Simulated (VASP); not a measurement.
# SbAs (F-43m) in VASP: single point with r2SCAN

Aim: the single point of SbAs with r2SCAN.

Program: VASP 6.6.1. These are calculated values, not measurements. Logs are shortened: lines on timing, memory, paths and dates and some standing lists are left out, and cuts for length are marked.

### Step 1. The cell of the first run

The structure is cubic, space group F-43m (No. 216). Conventional cell: a = 6.060 Å, b = 6.060 Å, c = 6.060 Å, α = 90.00°, β = 90.00°, γ = 90.00°. Sb (site symmetry -43m) has 4 As at 2.62 Å within 3.5 Å. Within 3.5 Å of As (site symmetry -43m) lie 4 Sb at 2.62 Å.

### Step 2. Single point, r2SCAN

POSCAR reads:

```
SbAs
1.0
    0.0000000000      3.0299743737      3.0299743737
    3.0299743737      0.0000000000      3.0299743737
    3.0299743737      3.0299743737      0.0000000000
Sb As
1 1
Direct
    0.7500000000      0.7500000000      0.7500000000
    0.0000000000      0.0000000000      0.0000000000
```

INCAR.step1 reads:

```
  ALGO = Normal
  EDIFF = 1E-4
  ENCUT = 520
  GGA = PE
  ISMEAR = 0
  LASPH = T
  LCHARG = F
  LREAL = F
  LWAVE = T
  NBANDS = 12
  NELM = 60
  PREC = Accurate
  SIGMA = 0.1
```

INCAR.step2 reads:

```
  ALGO = Normal
  EDIFF = 1E-7
  ENCUT = 520
  ISIF = 2
  ISMEAR = 0
  ISTART = 1
  LASPH = T
  LCHARG = F
  LMIXTAU = T
  LREAL = F
  LWAVE = F
  METAGGA = R2SCAN
  NBANDS = 12
  NELM = 60
  PREC = Accurate
  SIGMA = 0.1
```

KPOINTS reads:

```
k-points
0
Gamma
  6 6 6
```

Potentials or basis: VASP PAW PBE potentials, release 64 (Sb, As).

On the command line:

```console
> cat potpaw_PBE.64/Sb/POTCAR potpaw_PBE.64/As/POTCAR > POTCAR
> cp INCAR.step1 INCAR
> mpirun -np 1 vasp_std > vasp.out
> cp INCAR.step2 INCAR
> mpirun -np 1 vasp_std > vasp.out
```

OUTCAR:

```text
EDIFF = 1E-7
   ENCUT = 520
   ISIF = 2
   ISMEAR = 0
   ISTART = 1
   LASPH = T
   LREAL = F
   METAGGA = R2SCAN
   NELM = 60
   PREC = Accurate

 ion  position               nearest neighbor table
   1  0.750  0.750  0.750-   2 2.62   2 2.62   2 2.62   2 2.62
   2  0.000  0.000  0.000-   1 2.62   1 2.62   1 2.62   1 2.62

  LATTYP: Found a face centered cubic cell.
 ALAT       =     6.0599487474

  Lattice vectors:

 A1 = (   0.0000000000,   3.0299743737,   3.0299743737)
 A2 = (   3.0299743737,   0.0000000000,   3.0299743737)
 A3 = (   3.0299743737,   3.0299743737,   0.0000000000)

Analysis of symmetry for initial positions (statically):
=====================================================================
 Subroutine PRICEL returns:
 Original cell was already a primitive cell.

 Routine SETGRP: Setting up the symmetry group for a
 face centered cubic supercell.

 Subroutine GETGRP returns: Found 24 space group operations
 (whereof 24 operations were pure point group operations)
 out of a pool of 48 trial point group operations.

The static configuration has the point symmetry T_d .

Analysis of symmetry for dynamics (positions and initial velocities):
=====================================================================
 Subroutine PRICEL returns:
 Original cell was already a primitive cell.

 Routine SETGRP: Setting up the symmetry group for a
 face centered cubic supercell.

 Subroutine GETGRP returns: Found 24 space group operations
 (whereof 24 operations were pure point group operations)
 out of a pool of 48 trial point group operations.

The dynamic configuration has the point symmetry T_d .

 Subroutine INISYM returns: Found 24 space group operations
 (whereof 24 operations are pure point group operations),
 and found     1 'primitive' translations

----------------------------------------------------------------------------------------

                                     Primitive cell

  volume of cell :      55.6348

  direct lattice vectors                    reciprocal lattice vectors
     0.000000000  3.029974374  3.029974374    -0.165017897  0.165017897  0.165017897
     3.029974374  0.000000000  3.029974374     0.165017897 -0.165017897  0.165017897
     3.029974374  3.029974374  0.000000000     0.165017897  0.165017897 -0.165017897

  length of vectors
     4.285030853  4.285030853  4.285030853     0.285819382  0.285819382  0.285819382

  position of ions in fractional coordinates (direct lattice)
     0.750000000  0.750000000  0.750000000
     0.000000000  0.000000000  0.000000000

  ion indices of the primitive-cell ions
   primitive index   ion index
                 1           1
                 2           2

----------------------------------------------------------------------------------------

 KPOINTS: k-points

Automatic generation of k-mesh.
 Grid dimensions read from file:
 generate k-points for:    6    6    6

 Generating k-lattice:

  Cartesian coordinates                     Fractional coordinates (reciprocal lattice)
    -0.027502983  0.027502983  0.027502983     0.166666667  0.000000000  0.000000000
     0.027502983 -0.027502983  0.027502983     0.000000000  0.166666667  0.000000000
     0.027502983  0.027502983 -0.027502983     0.000000000  0.000000000  0.166666667

  Length of vectors
     0.047636564  0.047636564  0.047636564

  Shift w.r.t. Gamma in fractional coordinates (k-lattice)
     0.000000000  0.000000000  0.000000000

 Subroutine IBZKPT returns following result:
 ===========================================

 Found     16 irreducible k-points:

 Following reciprocal coordinates:
            Coordinates               Weight
  0.000000  0.000000  0.000000      1.000000
  0.166667  0.000000  0.000000      8.000000
  0.333333  0.000000  0.000000      8.000000
  0.500000  0.000000  0.000000      4.000000
  0.166667  0.166667  0.000000      6.000000
  0.333333  0.166667  0.000000     24.000000
[... 8 lines left out ...]
 -0.333333  0.333333  0.166667     24.000000
 -0.333333  0.500000  0.166667     12.000000
   k-points           NKPTS =     16   k-points in BZ     NKDIM =     16   number of bands    NBANDS=     12
   number of dos      NEDOS =    301   number of ions     NIONS =      2
   total plane-waves  NPLWV =  32768
   dimension x,y,z NGX =    32 NGY =   32 NGZ =   32
   dimension x,y,z NGXF=    64 NGYF=   64 NGZF=   64
   ions per type =               1   1
   NGX,Y,Z   is equivalent  to a cutoff of  12.42, 12.42, 12.42 a.u.
   NGXF,Y,Z  is equivalent  to a cutoff of  24.83, 24.83, 24.83 a.u.
 SYSTEM =  unknown system
   PREC   = accura    normal or accurate (medium, high low for compatibility)
   ISTART =      1    job   : 0-new  1-cont  2-samecut
   ICHARG =      0    charge: 1-file 2-atom 10-const
   ISPIN  =      1    spin polarized calculation?
   LNONCOLLINEAR =      F non collinear calculations
   LSORBIT =      F    spin-orbit coupling
   LASPH  =      T    aspherical Exc in radial PAW
   ENCUT  =  520.0 eV  38.22 Ry    6.18 a.u.   7.97  7.97  7.97*2*pi/ulx,y,z
   NELM   =     60;   NELMIN=  2; NELMDL=  0     # of ELM steps
   EDIFF  = 0.1E-06   stopping-criterion for ELM
   LREAL  =      F    real-space projection
   EDIFFG = 0.1E-05   stopping-criterion for IOM
   NSW    =      0    number of steps for IOM
   IBRION =     -1    ionic relax: 0-MD 1-quasi-New 2-CG
   NFREE  =      0    steps in history (QN), initial steepest desc. (CG)
   ISIF   =      2    stress and relaxation
   ISYM   =      2    0-nonsym 1-usesym 2-fastsym
   POTIM  = 0.5000    time-step for ionic-motion
   TEBEG  =    0.0;   TEEND  =   0.0 temperature during run
   PSTRESS=    0.0 pullay stress
   NELECT =      10.0000    total number of electrons
   NUPDOWN=      -1.0000    fix difference up-down
   EMIN   =  10.00;   EMAX   =-10.00  energy-range for DOS
   EFERMI =   0.00;   METHOD = LEGACY
   ISMEAR =     0;   SIGMA  =   0.10  broadening in eV -4-tet -1-fermi 0-gaus
   EFERMI_NEDOS =   21; number of points for ismear=-14 and -15
   IALGO  =     38    algorithm
   IMIX   =      4    mixing-type and parameters
     AMIX     =   0.40;   BMIX     =  1.00
     AMIX_MAG =   1.60;   BMIX_MAG =  1.00
  volume/ion in A,a.u.               =      27.82       187.72
  Fermi-wavevector in a.u.,A,eV,Ry     =   0.923902  1.745921 11.613862  0.853595
  Thomas-Fermi vector in A             =   2.049589
   LORBIT       =      0    0 simple, 1 ext, 2 COOP (PROOUT), +10 PAW based schemes
   METAGGA = R2SCAN    functional components
   LHFCALC =     F    Hartree Fock is set to
   AEXX    =    0.0000 exact exchange contribution
   IVDW    =     0    specifies the selected vdW correction
   LEPSILON=     F    determine dielectric tensor
   LRPA    =     F    only Hartree local field effects (RPA)
 non-spin polarized calculation
 Gauss-broadening in eV      SIGMA  =   0.10
  energy-cutoff  :      520.00
  volume of cell :       55.63
 maximum number of plane-waves:      1524
   NGX = 15   NGY = 15   NGZ = 15

 number of electron       9.9999999 magnetization

 Free energy of the ion-electron system (eV)
  ---------------------------------------------------
  ext. energy  EPLUGINS =         0.00000000
  ---------------------------------------------------
  free energy    TOTEN  =       -39.15721433 eV

  energy without entropy =      -39.14740538  energy(sigma->0) =      -39.15230986

 E-fermi :   6.2032     XC(G=0):  -9.6407

 val. band max:        6.1457193255   @ k =  -0.3333   0.3333   0.1667
 cond. band min:       6.2980216869   @ k =   0.3333   0.1667   0.0000
 fundamental gap:      0.1523023614
 Fermi energy:         6.2032460451

 k-point     1 :       0.0000    0.0000    0.0000
  band No.  band energies     occupation
      1      -9.0566      2.00000
      2       1.3968      2.00000
      3       3.2444      2.00000
      4       3.2444      2.00000
      5       3.2444      2.00000
      6       6.3162      0.11031
      7       6.3162      0.11031
      8       6.3162      0.11031
      9      10.8925      0.00000
     10      13.3482      0.00000
     11      13.3482      0.00000
     12      14.8839      0.00000

 k-point     2 :       0.1667    0.0000    0.0000
  band No.  band energies     occupation
      1      -8.7776      2.00000
      2      -0.4403      2.00000
      3       2.8577      2.00000
      4       2.8577      2.00000
      5       3.7715      2.00000
      6       6.8662      0.00000
      7       6.8662      0.00000
      8       7.2644      0.00000
      9      12.0170      0.00000
     10      12.5393      0.00000
     11      12.5393      0.00000
     12      14.2026      0.00000

 k-point     3 :       0.3333    0.0000    0.0000
  band No.  band energies     occupation
      1      -8.0369      2.00000
      2      -2.7566      2.00000
      3       2.3181      2.00000
      4       2.3181      2.00000
      5       3.5076      2.00000
      6       7.5061      0.00000
      7       7.5061      0.00000
      8       9.7095      0.00000
      9      12.2538      0.00000
     10      12.9088      0.00000
     11      12.9088      0.00000
     12      15.6842      0.00000
[... 166 lines left out ...]
 k-point    15 :      -0.3333    0.3333    0.1667
  band No.  band energies     occupation
      1      -6.7855      2.00000
      2      -4.4379      2.00000
      3       0.0936      2.00000
      4       1.0633      2.00000
      5       6.1457      1.58410
      6       7.5036      0.00000
      7       8.9795      0.00000
      8       9.8297      0.00000
      9      11.6626      0.00000
     10      14.6357      0.00000
     11      15.0397      0.00000
     12      16.2233      0.00000

 k-point    16 :      -0.3333    0.5000    0.1667
  band No.  band energies     occupation
      1      -6.3957      2.00000
      2      -4.8768      2.00000
      3       0.4092      2.00000
      4       0.4294      2.00000
      5       6.3177      0.10540
      6       6.4884      0.00006
      7       9.6127      0.00000
      8      10.1278      0.00000
      9      13.2166      0.00000
     10      14.4193      0.00000
     11      15.8116      0.00000
     12      16.0084      0.00000

------------------------ aborting loop because EDIFF is reached ----------------------------------------

  FORCE on cell =-STRESS in cart. coord.  units (eV):
  Direction    XX          YY          ZZ          XY          YZ          ZX
  --------------------------------------------------------------------------------------
  -------------------------------------------------------------------------------------
  Total        4.9890250      4.9890250      4.9890250      0.0000000      0.0000000      0.0000000
  in kB      143.6744015    143.6744015    143.6744015      0.0000000      0.0000000      0.0000000
  external PRESSURE =     143.6744015 kB  Pullay stress =       0.0000000 kB

 VOLUME and BASIS-vectors are now :
 -----------------------------------------------------------------------------
  energy-cutoff  :      520.00
  volume of cell :       55.63
      direct lattice vectors                 reciprocal lattice vectors
     0.000000000  3.029974374  3.029974374    -0.165017897  0.165017897  0.165017897
     3.029974374  0.000000000  3.029974374     0.165017897 -0.165017897  0.165017897
     3.029974374  3.029974374  0.000000000     0.165017897  0.165017897 -0.165017897

 POSITION                                       TOTAL-FORCE (eV/Angst)
 -----------------------------------------------------------------------------------
      4.54496      4.54496      4.54496         0.000000      0.000000      0.000000
      0.00000      0.00000      0.00000        -0.000000     -0.000000     -0.000000
 -----------------------------------------------------------------------------------
    total drift:                                0.000000      0.000000      0.000000

  FREE ENERGIE OF THE ION-ELECTRON SYSTEM (eV)
  ---------------------------------------------------
  free  energy   TOTEN  =       -39.1572143314 eV

  energy  without entropy=      -39.1474053844  energy(sigma->0) =      -39.15230986
```

It took 54 s on 1 thread of Intel Xeon 8259CL, shared host; peak memory 0.19 GiB.

Results:

```
Free energy            : -39.1572 eV
Pressure               : 14.4 GPa
Band gap on the k mesh : zero (bands 5 and 6 overlap by 1.16 eV)
```

Caveat: the cell stands under pressure; the PAW data sets were made with another functional, which shifts forces and pressure a little; spin-orbit coupling is left out, which moves the levels of the heavy elements.
